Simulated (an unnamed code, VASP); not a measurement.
# BN in two plane-wave programs

Wanted: the spread between two codes on one cell, functional and k mesh. The cell is taken from a series of runs on this material, whose earlier steps may have relaxed, scaled, displaced or heated it; both programs get it as it stands.

Program: the unnamed code. Level of theory: plane waves, with VASP 6.6.1 beside it; PBE. Results are calculated unless marked as measured.

### 1. The structure

Symmetry: Imm2, No. 44, orthorhombic system. The conventional cell has a = 2.537 Å, b = 2.562 Å, c = 3.632 Å, α = 90.00°, β = 90.00°, γ = 90.00°. B has 4 N at 1.56 to 1.57 Å nearest. Nearest to N lie 4 B at 1.56 to 1.57 Å. Farther neighbours and most contacts between anions are not listed.

Coordinates:

```xyz
2
Lattice="-0.0090 1.8029 1.8160 1.8029 -0.0090 1.8160 1.7939 1.7939 0.0000" Properties=species:S:1:pos:R:3 pbc="T T T"
B     1.7939    1.7939    3.6316
N     0.8970    0.8970    0.9083
```

### 2. VASP: zone-centre phonons, PBE, pair 1

Second derivatives magnify differences that forces hide, and they need a tight electronic threshold.

Lines of VASP's logs that name or quote its potential files are left out.

Input file INCAR:

```
SYSTEM = BN
PREC = Accurate
ENCUT = 600
EDIFF = 1E-08
NELM = 120
ISMEAR = 0
SIGMA = 0.01
LREAL = .FALSE.
ALGO = Normal
GGA = PE
NBANDS = 10
LORBIT = 11
LWAVE = .FALSE.
LCHARG = .FALSE.
ISIF = 2
IBRION = 8
LASPH = .TRUE.
GGA_COMPAT = .FALSE.
EFERMI = MIDGAP
KPAR = 2
```

Input file POSCAR:

```
BN
1.0
   -0.0089958457      1.8029182459      1.8159616808
    1.8029182459     -0.0089958457      1.8159616808
    1.7939224001      1.7939224001      0.0000000000
B N
1 1
Direct
    0.9999082122      0.9999082122      0.0000917878
    0.2500917878      0.2500917878      0.2499082122
```

Input file KPOINTS:

```
Automatic mesh
0
Gamma
12 12 12
0 0 0
```

PAW data sets: B and N (PBE family, release 64).

On the command line:

```
$ mpirun -np 2 vasp_std
```

Numbers of over 12 decimals in the logs are rounded to 6 here.

Output:

```text
[banner, memory and clock lines left out]
running    2 mpi-ranks, on    1 nodes
 distrk:  each k-point on    1 cores,    2 groups
 distr:  one band on    1 cores,    1 groups

 POSCAR found type information on POSCAR B N
 POSCAR found :  2 types and       2 ions
 LDA part: xc-table for (Slater+PW92), standard interpolation
 POSCAR, INCAR and KPOINTS ok, starting setup
 FFT: planning ... GRIDC
 FFT: planning ... GRID_SOFT
 FFT: planning ... GRID
 WAVECAR not read
 entering main loop
       N       E                     dE             d eps       ncg     rms          rms(c)
DAV:   1     0.143918881083E+02    0.14392E+02   -0.54788E+03  5680   0.891E+02
DAV:   2    -0.177910282288E+02   -0.32183E+02   -0.31268E+02  6700   0.198E+02
DAV:   3    -0.184167728747E+02   -0.62574E+00   -0.62460E+00  6654   0.238E+01
DAV:   4    -0.184177058435E+02   -0.93297E-03   -0.93293E-03  6196   0.976E-01
DAV:   5    -0.184177067927E+02   -0.94921E-06   -0.94921E-06  6440   0.319E-02    0.669E+00
DAV:   6    -0.175376479043E+02    0.88006E+00   -0.30450E+00  7158   0.115E+01    0.325E+00
DAV:   7    -0.174649627197E+02    0.72685E-01   -0.96347E-02  6184   0.278E+00    0.190E+00
DAV:   8    -0.174505667734E+02    0.14396E-01   -0.37779E-02  6424   0.153E+00    0.196E-01
DAV:   9    -0.174507820178E+02   -0.21524E-03   -0.80861E-04  6074   0.270E-01    0.783E-02
DAV:  10    -0.174508597871E+02   -0.77769E-04   -0.11396E-04  6172   0.103E-01    0.151E-02
DAV:  11    -0.174508647728E+02   -0.49857E-05   -0.85462E-06  6624   0.259E-02    0.930E-03
DAV:  12    -0.174508648147E+02   -0.41913E-07   -0.15789E-06  6366   0.969E-03    0.657E-04
DAV:  13    -0.174508648140E+02    0.66177E-09   -0.27427E-08  6334   0.173E-03
   1 F= -.17450865E+02 E0= -.17450865E+02  d E =0.000000E+00
 Linear response reoptimize wavefunctions to high precision
DAV:   1    -0.174508648300E+02   -0.15951E-07   -0.24919E-09  6214   0.458E-04
DAV:   2    -0.174508648300E+02   -0.18758E-11   -0.11945E-11  3428   0.414E-05
 Linear response DOF=           4
 Linear response progress:
  Degree of freedom:   1/  4
       N       E                     dE             d eps       ncg     rms          rms(c)
RMM:   1    -0.409621923263E-01   -0.40962E-01   -0.23969E-02 44547   0.144E+00
RMM:   2    -0.357721082194E-01    0.51901E-02   -0.87964E-04 26753   0.333E-01    0.136E-01
RMM:   3    -0.357615368853E-01    0.10571E-04   -0.65779E-05 28185   0.724E-02    0.776E-02
RMM:   4    -0.360180322732E-01   -0.25650E-03   -0.10137E-04 28261   0.855E-02    0.746E-03
RMM:   5    -0.359974628211E-01    0.20569E-04   -0.76549E-07 28828   0.107E-02    0.113E-03
RMM:   6    -0.359925209515E-01    0.49419E-05   -0.45036E-08 29102   0.124E-03    0.453E-04
RMM:   7    -0.359893008338E-01    0.32201E-05   -0.11563E-07 29309   0.766E-04    0.694E-05
RMM:   8    -0.359893669425E-01   -0.66109E-07   -0.29160E-07 29720   0.766E-05    0.946E-06
RMM:   9    -0.359893230490E-01    0.43893E-07   -0.12418E-07 30403   0.162E-05    0.244E-06
RMM:  10    -0.359893226649E-01    0.38411E-09   -0.15272E-07 27147   0.796E-06    0.370E-07
RMM:  11    -0.359893229559E-01   -0.29094E-09   -0.79562E-08 19820   0.543E-06    0.730E-08
 first order change of Fermi-energy  -0.48552E-04
 force on displaced ion       1 direction 1 : -24.343  -0.641   0.000
 Linear response progress:
  Degree of freedom:   2/  4
       N       E                     dE             d eps       ncg     rms          rms(c)
RMM:   1    -0.403788701743E-01   -0.40379E-01   -0.17833E-02 13846   0.144E+00
RMM:   2    -0.358974802538E-01    0.44814E-02   -0.96265E-04  8621   0.328E-01    0.138E-01
RMM:   3    -0.358776916929E-01    0.19789E-04   -0.83140E-05  8994   0.736E-02    0.781E-02
RMM:   4    -0.361363864094E-01   -0.25869E-03   -0.10891E-04  9006   0.859E-02    0.779E-03
RMM:   5    -0.361234360004E-01    0.12950E-04   -0.11132E-06  9215   0.882E-03    0.236E-03
RMM:   6    -0.361133927403E-01    0.10043E-04   -0.20506E-07  9256   0.323E-03    0.546E-04
RMM:   7    -0.361098602978E-01    0.35324E-05   -0.68552E-09  9325   0.858E-04    0.836E-05
RMM:   8    -0.361095647299E-01    0.29557E-06    0.47853E-10  9418   0.979E-05    0.376E-05
RMM:   9    -0.361095687555E-01   -0.40256E-08    0.17051E-10  9450   0.459E-05    0.195E-06
 first order change of Fermi-energy  -0.45498E+01
 force on displaced ion       1 direction 3 :  -0.000  -0.000 -24.149
 Linear response progress:
  Degree of freedom:   3/  4
       N       E                     dE             d eps       ncg     rms          rms(c)
RMM:   1    -0.232144839979E+00   -0.23214E+00    0.12520E-01 36805   0.336E+00
RMM:   2    -0.227254122657E+00    0.48907E-02   -0.24344E-03 26470   0.545E-01    0.221E-01
RMM:   3    -0.228401832312E+00   -0.11477E-02   -0.37417E-04 25970   0.158E-01    0.120E-01
RMM:   4    -0.230565797709E+00   -0.21640E-02   -0.36126E-04 25123   0.157E-01    0.246E-02
RMM:   5    -0.230637179659E+00   -0.71382E-04   -0.73748E-06 29100   0.306E-02    0.150E-03
RMM:   6    -0.230648965150E+00   -0.11785E-04   -0.92562E-08 28352   0.190E-03    0.585E-04
RMM:   7    -0.230643743391E+00    0.52218E-05   -0.46267E-08 29338   0.789E-04    0.576E-05
RMM:   8    -0.230644023360E+00   -0.27997E-06   -0.16687E-07 27777   0.712E-05    0.295E-05
RMM:   9    -0.230643906537E+00    0.11682E-06   -0.80051E-07 29879   0.583E-05    0.315E-06
RMM:  10    -0.230643918837E+00   -0.12300E-07   -0.66477E-07 28097   0.166E-05    0.812E-07
RMM:  11    -0.230643923832E+00   -0.49946E-08   -0.42907E-07 26361   0.154E-05    0.136E-07
RMM:  12    -0.230643925591E+00   -0.17593E-08   -0.10319E-07 17474   0.140E-05    0.462E-08
 first order change of Fermi-energy   0.19114E-03
 force on displaced ion       2 direction 1 : -24.344  -0.641  -0.001
 Linear response progress:
  Degree of freedom:   4/  4
       N       E                     dE             d eps       ncg     rms          rms(c)
RMM:   1    -0.231528280098E+00   -0.23153E+00    0.13214E-01 11623   0.336E+00
RMM:   2    -0.227257211807E+00    0.42711E-02   -0.24017E-03  8530   0.544E-01    0.223E-01
RMM:   3    -0.228400948169E+00   -0.11437E-02   -0.38254E-04  8294   0.159E-01    0.121E-01
RMM:   4    -0.230568431323E+00   -0.21675E-02   -0.36987E-04  8018   0.158E-01    0.246E-02
RMM:   5    -0.230637290412E+00   -0.68859E-04   -0.74581E-06  9299   0.307E-02    0.139E-03
RMM:   6    -0.230649308006E+00   -0.12018E-04   -0.42102E-08  9045   0.185E-03    0.579E-04
RMM:   7    -0.230644076809E+00    0.52312E-05    0.82211E-11  9368   0.737E-04    0.101E-04
RMM:   8    -0.230644171354E+00   -0.94545E-07    0.20622E-09  9063   0.116E-04    0.296E-05
RMM:   9    -0.230644065907E+00    0.10545E-06    0.14782E-09  9464   0.532E-05    0.433E-06
RMM:  10    -0.230644075747E+00   -0.98401E-08    0.19543E-09  9427   0.170E-05    0.143E-06
 first order change of Fermi-energy   0.45506E+01
 force on displaced ion       2 direction 3 :  -0.000  -0.000 -24.152
 Linear response finished
```

Parts of OUTCAR (step 2):

```text
ion  position               nearest neighbor table
   1  1.000  1.000  0.000-   2 1.56   2 1.56   2 1.57   2 1.57
   2  0.250  0.250  0.250-   1 1.56   1 1.56   1 1.57   1 1.57

  LATTYP: Found a body centered orthorhombic cell.
 ALAT       =     2.5369893881
 B/A-ratio  =     1.0100292474
 C/A-ratio  =     1.4315879202

 Subroutine GETGRP returns: Found  4 space group operations
 (whereof  4 operations were pure point group operations)

The static configuration has the point symmetry C_2v.

 Found    280 irreducible k-points:

   k-points           NKPTS =    280   k-points in BZ     NKDIM =    280   number of bands    NBANDS=     10

   dimension x,y,z NGX =    20 NGY =   20 NGZ =   20
   dimension x,y,z NGXF=    40 NGYF=   40 NGZF=   40

   ENCUT  =  600.0 eV  44.10 Ry    6.64 a.u.   5.11  5.11  5.07*2*pi/ulx,y,z

   NELECT =       8.0000    total number of electrons

 k-points in reciprocal lattice and weights: Automatic mesh
   0.00000000  0.00000000  0.00000000       0.001
   0.08333333  0.00000000  0.00000000       0.002
   0.16666667  0.00000000  0.00000000       0.002
   0.25000000  0.00000000  0.00000000       0.002
   0.33333333  0.00000000  0.00000000       0.002
   0.41666667  0.00000000  0.00000000       0.002
   0.50000000  0.00000000  0.00000000       0.001
   0.08333333  0.08333333  0.00000000       0.001
   0.16666667  0.08333333  0.00000000       0.002
[...]
0.25000000  0.25000000  0.50000000       0.001
  -0.25000000  0.25000000  0.50000000       0.001

 average (electrostatic) potential at core
       1 -24.4672       2 -60.3849

  Total        0.3476635      0.3476635      0.0137701      0.3365041      0.0000000      0.0000000
  in kB       47.1836762     47.1836762      1.8688244     45.6691602      0.0000000      0.0000000
  external PRESSURE =      32.0787256 kB  Pullay stress =       0.0000000 kB

  energy-cutoff  :      600.00
  volume of cell :       11.81
      direct lattice vectors                 reciprocal lattice vectors
    -0.008995846  1.802918246  1.815961681    -0.275951273  0.275951273  0.275336206
     1.802918246 -0.008995846  1.815961681     0.275951273 -0.275951273  0.275336206
     1.793922400  1.793922400  0.000000000     0.278718856  0.278718856 -0.275336206

 POSITION                                       TOTAL-FORCE (eV/Angst)
 -----------------------------------------------------------------------------------
      1.79392      1.79392      3.63159        -0.000000     -0.000000     -0.002631
      0.89696      0.89696      0.90831         0.000000      0.000000      0.002631
 -----------------------------------------------------------------------------------
    total drift:                               -0.000000     -0.000000     -0.000012

 Eigenvectors and eigenvalues of the dynamical matrix
 ----------------------------------------------------

   1 f  =   31.637357 THz   198.783379 2PiTHz 1055.308651 cm-1   130.841538 meV
             X         Y         Z           dx          dy          dz
      1.793922  1.793922  3.631590     0.531168    0.531168    0.000000
      0.896961  0.896961  0.908314    -0.466755   -0.466755   -0.000000

   2 f  =   31.105046 THz   195.438765 2PiTHz 1037.552637 cm-1   128.640074 meV
             X         Y         Z           dx          dy          dz
      1.793922  1.793922  3.631590     0.000000    0.000000   -0.751172
      0.896961  0.896961  0.908314    -0.000000   -0.000000    0.660107

   3 f  =   30.815193 THz   193.617569 2PiTHz 1027.884203 cm-1   127.441342 meV
             X         Y         Z           dx          dy          dz
      1.793922  1.793922  3.631590     0.531164   -0.531164    0.000000
      0.896961  0.896961  0.908314    -0.466760    0.466760   -0.000000

   4 f/i=    0.000140 THz     0.000879 2PiTHz    0.004667 cm-1     0.000579 meV
             X         Y         Z           dx          dy          dz
      1.793922  1.793922  3.631590     0.466756    0.466755   -0.000000
      0.896961  0.896961  0.908314     0.531169    0.531167   -0.000000

   5 f/i=    0.000383 THz     0.002406 2PiTHz    0.012773 cm-1     0.001584 meV
             X         Y         Z           dx          dy          dz
      1.793922  1.793922  3.631590     0.466759   -0.466760    0.000000
      0.896961  0.896961  0.908314     0.531163   -0.531165    0.000000

   6 f/i=    0.000767 THz     0.004818 2PiTHz    0.025579 cm-1     0.003171 meV
             X         Y         Z           dx          dy          dz
      1.793922  1.793922  3.631590     0.000000   -0.000000   -0.660107
      0.896961  0.896961  0.908314     0.000000   -0.000000   -0.751172

 ELASTIC MODULI CONTR FROM IONIC RELAXATION (kBar)
 Direction    XX          YY          ZZ          XY          YZ          ZX
 --------------------------------------------------------------------------------
 XX          -0.9897     -0.9897     -1.2177     -4.1482     -0.0000     -0.0000
 YY          -0.9897     -0.9897     -1.2177     -4.1482     -0.0000     -0.0000
 ZZ          -1.2177     -1.2177     -1.4982     -5.1038     -0.0000     -0.0000
 XY          -4.1482     -4.1482     -5.1038    -17.3865     -0.0000     -0.0000
 YZ          -0.0000     -0.0000     -0.0000     -0.0000    -19.4384    -11.7200
 ZX          -0.0000     -0.0000     -0.0000     -0.0000    -11.7200    -19.7721
 --------------------------------------------------------------------------------
```

### 3. The unnamed code: zone-centre phonons, PBE, pair 1

The unnamed code runs on its PAW soft_1 files.

The same cell, functional and mesh now go to the unnamed code, which takes its cutoff from its data sets.

Input file input.yaml:

```yaml
crystal:
  lattice:
    - [-0.0089958457, 1.8029182459, 1.8159616808]
    - [1.8029182459, -0.0089958457, 1.8159616808]
    - [1.7939224001, 1.7939224001, 0.0]
  atoms:
    - { symbol: B, position: [-9.17878e-05, -9.17878e-05, 9.17878e-05] }
    - { symbol: "N", position: [0.2500917878, 0.2500917878, 0.2499082122] }
kpoints:
  mp_grid: { grid: [12, 12, 12] }
hamiltonian:
  xc: pbe
  pseudopotentials: { kind: paw, paw: { folder: soft_1 } }
scf:
  occupations: { method: fixed }
output:
  eigenvalues: true
phonons:
  method: dfpt
```

On the command line:

```
$ dft run input.yaml --threads 4 --pin off --max-ram 10240MiB --backend cpu --events-out ev --progress --plain --runs-dir out
```

Output:

```text
zone centre: on kpoints.mp_grid the ground state, and the responses unless they are solved on pairs of k-points, stand on 476 of the mesh's 1728 k-points, reduced under 2 symmetry operations, with k and −k counted as one. Each operation leaves every solved displacement unchanged or reverses it
Engine: dft, x86_64-unknown-linux-gnu
Pseudopotentials: kind: paw
Pseudopotential: B, paw, valence charge 3, recommended cutoff 420 eV (normal), soft_1/B.paw
Pseudopotential: N, paw, valence charge 5, recommended cutoff 420 eV (normal), soft_1/N.paw
Functional definition: PBE
  parameter kappa = 0.804
  parameter beta = 0.066725
  exchange = pbe_x(kappa = kappa, mu = beta*pi^2/3)
  correlation = pbe_c(beta = beta)
Crystal: 2 atoms, lattice volume = 11.805 Å³
Basis set: ecut = 420 eV, 259 PW (Γ), exchange–correlation on 36×36×36 points (8 copies of the dense FFT grid, shifted against one another)
Bands: 8, of which v1, the nominal top of the filled ones, is band 4 counted from 1 (3 counted from 0)
Symmetry: 4 space group operations
k-points: 476 of 1728 (irreducible under 2 space group operations, time reversal used)
Non-local potential: B, projectors of the file, l = 0: 2, l = 1: 2, l = 2: 1
Non-local potential: N, projectors of the file, l = 0: 2, l = 1: 2, l = 2: 1
PAW form: soft (Blöchl's): semilocal exchange-correlation on the pseudo side does not see the compensation charge
PAW one-centre angular grid: B, 110 points (default); XC on 64 Gauss nodes
PAW one-centre angular grid: N, 110 points (default); XC on 64 Gauss nodes
Initial density: superposition of atomic densities (chi_scale 0.1, normalization cell, long waves kept (reshape's long-wave potential 0.00 eV rms))
Initial wavefunctions: pseudopotential atomic-orbital guess
Functional: x = pbe(κ = 0.804, μ = 0.219515), c = pbe(β = 0.066725)
SCF iter   1: F=—  HF=-542.930370 eV  |F-HF|=—  |Δ(HF+E_count)|=         —  Δρ=1.46e-1  dr2=2.03e0  ethr=3.10e-3  ⟨swp⟩=3.9  Hψ=21495  notcnv=0  defer=831
preconditioner: auto → none  [insulator: Δε(μ)=5.662 eV  Ē_g=20.330 eV  n_scr=0 (ndim 8)  ℏωp=30.6 eV  f_vac=0.000  ε∞_Penn≈3.3]
SCF iter   2: F=—  HF=-542.331718 eV  |F-HF|=—  |Δ(HF+E_count)|=   5.99e-1  Δρ=6.42e-2  dr2=2.66e-1  ethr=3.10e-3  ⟨swp⟩=2.0  Hψ=11233  notcnv=0  defer=109
SCF iter   3: F=—  HF=-542.279972 eV  |F-HF|=—  |Δ(HF+E_count)|=   5.17e-2  Δρ=2.32e-2  dr2=3.80e-2  ethr=3.10e-3  ⟨swp⟩=3.0  Hψ=6266  notcnv=0  defer=818
SCF iter   4: F=—  HF=-542.276670 eV  |F-HF|=—  |Δ(HF+E_count)|=   3.30e-3  Δρ=2.99e-3  dr2=3.72e-4  ethr=4.75e-4  ⟨swp⟩=3.0  Hψ=6668  notcnv=0  defer=948
SCF iter   5: F=—  HF=-542.276812 eV  |F-HF|=—  |Δ(HF+E_count)|=   1.42e-4  Δρ=2.81e-4  dr2=4.52e-6  ethr=4.65e-6  ⟨swp⟩=3.0  Hψ=6386  notcnv=0  defer=952
SCF iter   6: F=—  HF=-542.276811 eV  |F-HF|=—  |Δ(HF+E_count)|=   3.82e-7  Δρ=1.90e-5  dr2=1.07e-8  ethr=5.65e-8  ⟨swp⟩=2.7  Hψ=5978  notcnv=0  defer=22
SCF iter   7: F=—  HF=-542.276812 eV  |F-HF|=—  |Δ(HF+E_count)|=   1.69e-7  Δρ=2.10e-6  dr2=4.24e-10  ethr=1.33e-10  ⟨swp⟩=2.0  Hψ=5698  notcnv=0
SCF iter   8: F=-542.276812 eV  HF=-542.276812 eV  |F-HF|=1.14e-13  |Δ(HF+E_count)|=  7.78e-11  Δρ=1.63e-7  dr2=2.06e-12  ethr=1.25e-12  ⟨swp⟩=6.5  Hψ=19374  notcnv=0
SCF 1 converged in 8 iterations: F = -542.276812 eV  dr2 = 2.06e-12
  greatest PAW one-centre occupation: 0.789 electrons in one spin orbital (limit 2), on the N atom at site 1 (counted from 0), in its partial waves of l = 0
DFPT response loops at Γ: preconditioner auto → none (the input reference at scf.mixing.eps_inf says where Resta's filter doesn't serve); β = 0.50; Broyden in place of MSR1
SCF converged after 8 iterations
Free energy (F): -542.276812 eV
Harris-Foulkes:  -542.276812 eV  (|F-HF|=1.14e-13)
Internal energy: -542.276812 eV  (E = F + TS)
E sigma→0 (E₀):  -542.276812 eV
Fermi energy:    11.227945 eV
--- Per-component energies (eV) ---
  E_band       = 26.401373
  E_kinetic    = 183.665478
  E_local      = -158.806353  (includes V_loc(G=0)·N_el)
  E_nonlocal   = 42.180216
  E_hartree    = 49.018988
  E_xc         = -93.230965
  E_vxc        = -115.294036  (∫ρ·V_xc dr)
  E_paw        = -206.671827  (= ΣΔE_a)
  E_vpaw       = -23.382850  (= ΣTr[D̂ρ^β])
  E_aug_tail   = 0.000959  (compensation charges beyond the density's cutoff)
  E_ewald      = -358.433307
  E_smearing   = -0.000000  (= −TS)
  E_closure    = -0.000000  (closes the sum)
  Σ components = -542.276812   (vs F -542.276812, Δ=0.00e0)
--- Band table (eV; the first three rows and the last of 476) ---
  k-point 0: bands = ["-9.0613", "11.1273", "11.1739", "11.2279", "19.8583", "20.0118", "20.1178", "21.5328"]
  k-point 1: bands = ["-8.8907", "10.2923", "10.9748", "10.9938", "20.1395", "20.1705", "20.3774", "22.1430"]
  k-point 2: bands = ["-8.3854", "8.2067", "10.5147", "10.5564", "20.4470", "20.7960", "20.9874", "23.4969"]
  k-point 475: bands = ["-3.5281", "2.1888", "6.2397", "6.4311", "15.7207", "20.5378", "29.0863", "29.1028"]
--- Phonons (Γ-DFPT): 4 representative perturbations + reference, on 476 of 1728 k-points (Σ response iterations 12) ---
  k mesh reduced under 2 symmetry operations, with k and −k counted as one. Each operation leaves every solved displacement unchanged or reverses it
  ASR residual: 7.859e-5 → 0.000e0 eV/Å²; symmetrization residual: 5.693e-7 eV/Å²
  ASR residual per site (eV/Å²): 1.05e-5 7.86e-5
  Γ frequencies (cm⁻¹): 0.00 0.00 0.00 1023.02 1032.47 1050.48
  non-analytic LO–TO correction: not included (Born effective charges unavailable; polar crystals: no LO–TO splitting at Γ)
```

Elapsed: 13 s, on 4 threads of Intel Xeon at 2.50GHz (Skylake/Cascade Lake), shared host; peak memory 0.44 GiB.

The column dr2 measures how far the density is from self-consistency, as an energy; F and HF (Harris–Foulkes) agree once it is small.

### 4. Side by side

Known differences besides the potentials themselves: fixed occupations in the unnamed code, narrow Gaussian smearing in VASP; the cutoff is 420 eV in the unnamed code and 600 eV in VASP. Total energies have different zeros and are not compared.

Compared:

| quantity | unnamed code | VASP | difference |
| --- | --- | --- | --- |
| optical mode 1 (cm⁻¹) | 1023.0 | 1027.9 | -0.47 % |
| optical mode 2 (cm⁻¹) | 1032.5 | 1037.6 | -0.49 % |
| optical mode 3 (cm⁻¹) | 1050.5 | 1055.3 | -0.46 % |

Modes are paired by rising frequency, not by their patterns, so a pair may set unlike modes beside each other; they are those without the splitting of longitudinal modes.

[end of part 1 of 2]

[Lines on the potential files, build, host, timing and source positions are cut from VASP's logs without a mark.]

[Logs are printed without paths, hosts, clocks, repeated set-up lines and the standing remarks that a program may print on its own settings, such as how far it seeks lower states.]

[Hosts, paths, dates, database ids (printed as entryN), source tags and the programs' standing remarks are cut or masked in the printed files.]

[VASP runs that did not converge can be left out without a line of their own.]
